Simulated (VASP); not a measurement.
# TiHg (P4/mmm) in VASP: notebook, part 2 of 3

VASP 6.6.1. Earlier steps stand in the parts before.

## 3. Single point, r2SCAN (volume scaled by 1.06, then relaxed in part)

File POSCAR:

```
TiHg
1.0
    3.0455096450      0.0000000000      0.0000000000
    0.0000000000      3.0455096450      0.0000000000
    0.0000000000      0.0000000000      4.1835341743
Ti Hg
1 1
Direct
    0.5000000000      0.5000000000      0.5000000000
    0.0000000000      0.0000000000      0.0000000000
```

File INCAR.step1:

```
SYSTEM = TiHg
PREC = Accurate ; ENCUT = 550
ISMEAR = 0 ; SIGMA = 0.1
LREAL = .False. ; LASPH = .True.
NELM = 120 ; NBANDS = 19
GGA = PE ; ALGO = Normal
EDIFF = 1E-5 ; LWAVE = .True.
LCHARG = .False. ; GGA_COMPAT = .False.
```

File INCAR.step2:

```
SYSTEM = TiHg
PREC = Accurate ; ENCUT = 550
EDIFF = 1E-6 ; ISMEAR = 0
SIGMA = 0.1 ; LREAL = .False.
LASPH = .True. ; NELM = 120
ALGO = Normal ; ISIF = 2
LWAVE = .False. ; LCHARG = .True.
METAGGA = R2SCAN ; LMIXTAU = .True.
LELF = .True. ; LVHAR = .True.
NBANDS = 19 ; ISTART = 1
GGA_COMPAT = .False.
```

File KPOINTS:

```
Automatic mesh
0
Gamma
  14 14 10
  0 0 0
```

Potentials or basis: VASP PAW PBE potentials, release 64 (Ti_sv, Hg).

On the command line:

```console
cat potpaw_PBE.64/Ti_sv/POTCAR potpaw_PBE.64/Hg/POTCAR > POTCAR
cp INCAR.step1 INCAR
mpirun -np 1 vasp_std > vasp.out
cp INCAR.step2 INCAR
mpirun -np 1 vasp_std > vasp.out
```

OUTCAR:

```text
SYSTEM = TiHg
   PREC = Accurate
   ENCUT = 550
   EDIFF = 1E-6
   ISMEAR = 0
   LREAL = .False.
   LASPH = .True.
   NELM = 120
   ISIF = 2
   METAGGA = R2SCAN
   ISTART = 1

 ion  position               nearest neighbor table
   1  0.500  0.500  0.500-   2 3.00   2 3.00   2 3.00   2 3.00   2 3.00   2 3.00   2 3.00   2 3.00

   2  0.000  0.000  0.000-   1 3.00   1 3.00   1 3.00   1 3.00   1 3.00   1 3.00   1 3.00   1 3.00

  LATTYP: Found a simple tetragonal cell.
 ALAT       =     3.0455096450
 C/A-ratio  =     1.3736729356

  Lattice vectors:

 A1 = (   3.0455096450,   0.0000000000,   0.0000000000)
 A2 = (   0.0000000000,   3.0455096450,   0.0000000000)
 A3 = (   0.0000000000,   0.0000000000,   4.1835341743)

Analysis of symmetry for initial positions (statically):
=====================================================================
 Subroutine PRICEL returns:
 Original cell was already a primitive cell.

 Routine SETGRP: Setting up the symmetry group for a
 simple tetragonal supercell.

 Subroutine GETGRP returns: Found 16 space group operations
 (whereof 16 operations were pure point group operations)
 out of a pool of 16 trial point group operations.

The static configuration has the point symmetry D_4h.

Analysis of symmetry for dynamics (positions and initial velocities):
=====================================================================
 Subroutine PRICEL returns:
 Original cell was already a primitive cell.

 Routine SETGRP: Setting up the symmetry group for a
 simple tetragonal supercell.

 Subroutine GETGRP returns: Found 16 space group operations
 (whereof 16 operations were pure point group operations)
 out of a pool of 16 trial point group operations.

The dynamic configuration has the point symmetry D_4h.

 Subroutine INISYM returns: Found 16 space group operations
 (whereof 16 operations are pure point group operations),
 and found     1 'primitive' translations

----------------------------------------------------------------------------------------

                                     Primitive cell

  volume of cell :      38.8028

  direct lattice vectors                    reciprocal lattice vectors
     3.045509645  0.000000000  0.000000000     0.328352268  0.000000000  0.000000000
     0.000000000  3.045509645  0.000000000     0.000000000  0.328352268  0.000000000
     0.000000000  0.000000000  4.183534174     0.000000000  0.000000000  0.239032349

  length of vectors
     3.045509645  3.045509645  4.183534174     0.328352268  0.328352268  0.239032349

  position of ions in fractional coordinates (direct lattice)
     0.500000000  0.500000000  0.500000000
     0.000000000  0.000000000  0.000000000

  ion indices of the primitive-cell ions
   primitive index   ion index
                 1           1
                 2           2

----------------------------------------------------------------------------------------

 KPOINTS: Automatic mesh

Automatic generation of k-mesh.
 Grid dimensions read from file:
 generate k-points for:   14   14   10

 Generating k-lattice:

  Cartesian coordinates                     Fractional coordinates (reciprocal lattice)
     0.023453733  0.000000000  0.000000000     0.071428571  0.000000000  0.000000000
     0.000000000  0.023453733  0.000000000     0.000000000  0.071428571  0.000000000
     0.000000000  0.000000000  0.023903235     0.000000000  0.000000000  0.100000000

  Length of vectors
     0.023453733  0.023453733  0.023903235

  Shift w.r.t. Gamma in fractional coordinates (k-lattice)
     0.000000000  0.000000000  0.000000000

 Subroutine IBZKPT returns following result:
 ===========================================

 Found    216 irreducible k-points:

 Following reciprocal coordinates:
            Coordinates               Weight
  0.000000  0.000000  0.000000      1.000000
  0.071429  0.000000  0.000000      4.000000
  0.142857  0.000000  0.000000      4.000000
  0.214286  0.000000  0.000000      4.000000
  0.285714  0.000000  0.000000      4.000000
  0.357143  0.000000  0.000000      4.000000
[... 16 lines left out ...]
  0.285714  0.214286  0.000000      8.000000
  0.357143  0.214286  0.000000      8.000000
 [... further k-points ...]
   k-points           NKPTS =    216   k-points in BZ     NKDIM =    216   number of bands    NBANDS=     19
   number of dos      NEDOS =    301   number of ions     NIONS =      2
   total plane-waves  NPLWV =  18432
   dimension x,y,z NGX =    24 NGY =   24 NGZ =   32
   dimension x,y,z NGXF=    48 NGYF=   48 NGZF=   64
   ions per type =               1   1
   NGX,Y,Z   is equivalent  to a cutoff of  13.10, 13.10, 12.72 a.u.
   NGXF,Y,Z  is equivalent  to a cutoff of  26.20, 26.20, 25.43 a.u.
 SYSTEM =  TiHg
   PREC   = accura    normal or accurate (medium, high low for compatibility)
   ISTART =      1    job   : 0-new  1-cont  2-samecut
   ICHARG =      0    charge: 1-file 2-atom 10-const
   ISPIN  =      1    spin polarized calculation?
   LNONCOLLINEAR =      F non collinear calculations
   LSORBIT =      F    spin-orbit coupling
   LASPH  =      T    aspherical Exc in radial PAW
   ENCUT  =  550.0 eV  40.42 Ry    6.36 a.u.   5.82  5.82  8.00*2*pi/ulx,y,z
   NELM   =    120;   NELMIN=  2; NELMDL=  0     # of ELM steps
   EDIFF  = 0.1E-05   stopping-criterion for ELM
   LREAL  =      F    real-space projection
   EDIFFG = 0.1E-04   stopping-criterion for IOM
   NSW    =      0    number of steps for IOM
   IBRION =     -1    ionic relax: 0-MD 1-quasi-New 2-CG
   NFREE  =      0    steps in history (QN), initial steepest desc. (CG)
   ISIF   =      2    stress and relaxation
   ISYM   =      2    0-nonsym 1-usesym 2-fastsym
   POTIM  = 0.5000    time-step for ionic-motion
   TEBEG  =    0.0;   TEEND  =   0.0 temperature during run
   PSTRESS=    0.0 pullay stress
   NELECT =      24.0000    total number of electrons
   NUPDOWN=      -1.0000    fix difference up-down
   EMIN   =  10.00;   EMAX   =-10.00  energy-range for DOS
   EFERMI =   0.00;   METHOD = LEGACY
   ISMEAR =     0;   SIGMA  =   0.10  broadening in eV -4-tet -1-fermi 0-gaus
   EFERMI_NEDOS =   21; number of points for ismear=-14 and -15
   IALGO  =     38    algorithm
   IMIX   =      4    mixing-type and parameters
     AMIX     =   0.40;   BMIX     =  1.00
     AMIX_MAG =   1.60;   BMIX_MAG =  1.00
  volume/ion in A,a.u.               =      19.40       130.93
  Fermi-wavevector in a.u.,A,eV,Ry     =   1.394839  2.635864 26.471175  1.945576
  Thomas-Fermi vector in A             =   2.518349
   LORBIT       =      0    0 simple, 1 ext, 2 COOP (PROOUT), +10 PAW based schemes
   METAGGA = R2SCAN    functional components
   LHFCALC =     F    Hartree Fock is set to
   AEXX    =    0.0000 exact exchange contribution
   IVDW    =     0    specifies the selected vdW correction
   LEPSILON=     F    determine dielectric tensor
   LRPA    =     F    only Hartree local field effects (RPA)
 non-spin polarized calculation
 Gauss-broadening in eV      SIGMA  =   0.10
  energy-cutoff  :      550.00
  volume of cell :       38.80
 maximum number of plane-waves:      1160
 NGX is ok and might be reduce to    24
   NGX = 11   NGY = 11   NGZ = 15

 number of electron      24.0000002 magnetization

 Free energy of the ion-electron system (eV)
  ---------------------------------------------------
  ext. energy  EPLUGINS =         0.00000000
  ---------------------------------------------------
  free energy    TOTEN  =       -62.38070967 eV

  energy without entropy =      -62.36917351  energy(sigma->0) =      -62.37494159

 E-fermi :   5.8364     XC(G=0): -12.4022

 val. band max:        5.8314931982   @ k =   0.4286   0.4286   0.0000
 cond. band min:       5.8394503402   @ k =   0.3571   0.0714   0.5000
 fundamental gap:      0.0079571421
 Fermi energy:         5.8363894748

 k-point     1 :       0.0000    0.0000    0.0000
  band No.  band energies     occupation
      1     -53.7520      2.00000
      2     -29.1417      2.00000
      3     -28.7356      2.00000
      4     -28.7356      2.00000
      5      -3.6363      2.00000
      6      -2.9071      2.00000
[... 11 lines left out ...]
     18      14.8229      0.00000
     19      14.8229      0.00000
[... 485 lines left out ...]
 k-point    24 :       0.3571    0.2143    0.0000
  band No.  band energies     occupation
      1     -53.7230      2.00000
      2     -29.1124      2.00000
      3     -28.9202      2.00000
      4     -28.8102      2.00000
      5      -2.1464      2.00000
      6      -2.1280      2.00000
[... 11 lines left out ...]
     18      12.7564      0.00000
     19      14.6617      0.00000

 [... further k-points ...]

------------------------ aborting loop because EDIFF is reached ----------------------------------------

  FORCE on cell =-STRESS in cart. coord.  units (eV):
  Direction    XX          YY          ZZ          XY          YZ          ZX
  --------------------------------------------------------------------------------------
  -------------------------------------------------------------------------------------
  Total       -1.3096012     -1.3096012     -1.3554771      0.0000000     -0.0000000      0.0000000
  in kB      -54.0737349    -54.0737349    -55.9679628      0.0000000     -0.0000000      0.0000000
  external PRESSURE =     -54.7051442 kB  Pullay stress =       0.0000000 kB

 VOLUME and BASIS-vectors are now :
 -----------------------------------------------------------------------------
  energy-cutoff  :      550.00
  volume of cell :       38.80
      direct lattice vectors                 reciprocal lattice vectors
     3.045509645  0.000000000  0.000000000     0.328352268  0.000000000  0.000000000
     0.000000000  3.045509645  0.000000000     0.000000000  0.328352268  0.000000000
     0.000000000  0.000000000  4.183534174     0.000000000  0.000000000  0.239032349

 POSITION                                       TOTAL-FORCE (eV/Angst)
 -----------------------------------------------------------------------------------
      1.52275      1.52275      2.09177         0.000000      0.000000      0.000000
      0.00000      0.00000      0.00000         0.000000      0.000000      0.000000
 -----------------------------------------------------------------------------------
    total drift:                                0.000000      0.000000     -0.000000

  FREE ENERGIE OF THE ION-ELECTRON SYSTEM (eV)
  ---------------------------------------------------
  free  energy   TOTEN  =       -62.3807096691 eV

  energy  without entropy=      -62.3691735091  energy(sigma->0) =      -62.37494159
```

Run time: 7.2 min. Hardware: 1 thread of Intel Xeon 8259CL, shared host; peak memory 0.3 GiB.

Results:

```yaml
Free_energy: -62.3807 eV
Pressure: -5.5 GPa
Band_gap_on_the_k_mesh: zero (band 12 reaches 6.53 eV, above the bottom of band 13 at 5.50 eV)
```

Levels at points of the mesh, in eV from the Fermi level:
```csv
k point,band 10,band 11,band 12,band 13,band 14,band 15
"(0.00, 0.00, 0.00)",-6.79,-0.53,-0.35,0.87,1.94,1.94
"(0.50, 0.00, 0.00)",-3.72,-3.66,-1.05,-0.32,1.46,1.80
"(0.50, 0.50, 0.00)",-2.11,0.30,0.30,1.10,1.10,1.48
"(0.00, 0.00, 0.50)",-6.74,-4.84,-0.76,0.77,1.32,1.32
"(0.50, 0.00, 0.50)",-3.74,-1.70,-0.96,-0.34,1.84,1.93
"(0.50, 0.50, 0.50)",-1.88,-1.57,-1.57,1.12,1.67,3.08
```

Caveat: the PAW data sets were made with another functional, which shifts forces and pressure a little; spin-orbit coupling is left out, which moves the levels of the heavy elements.

(Continued in part 3 of 3.)
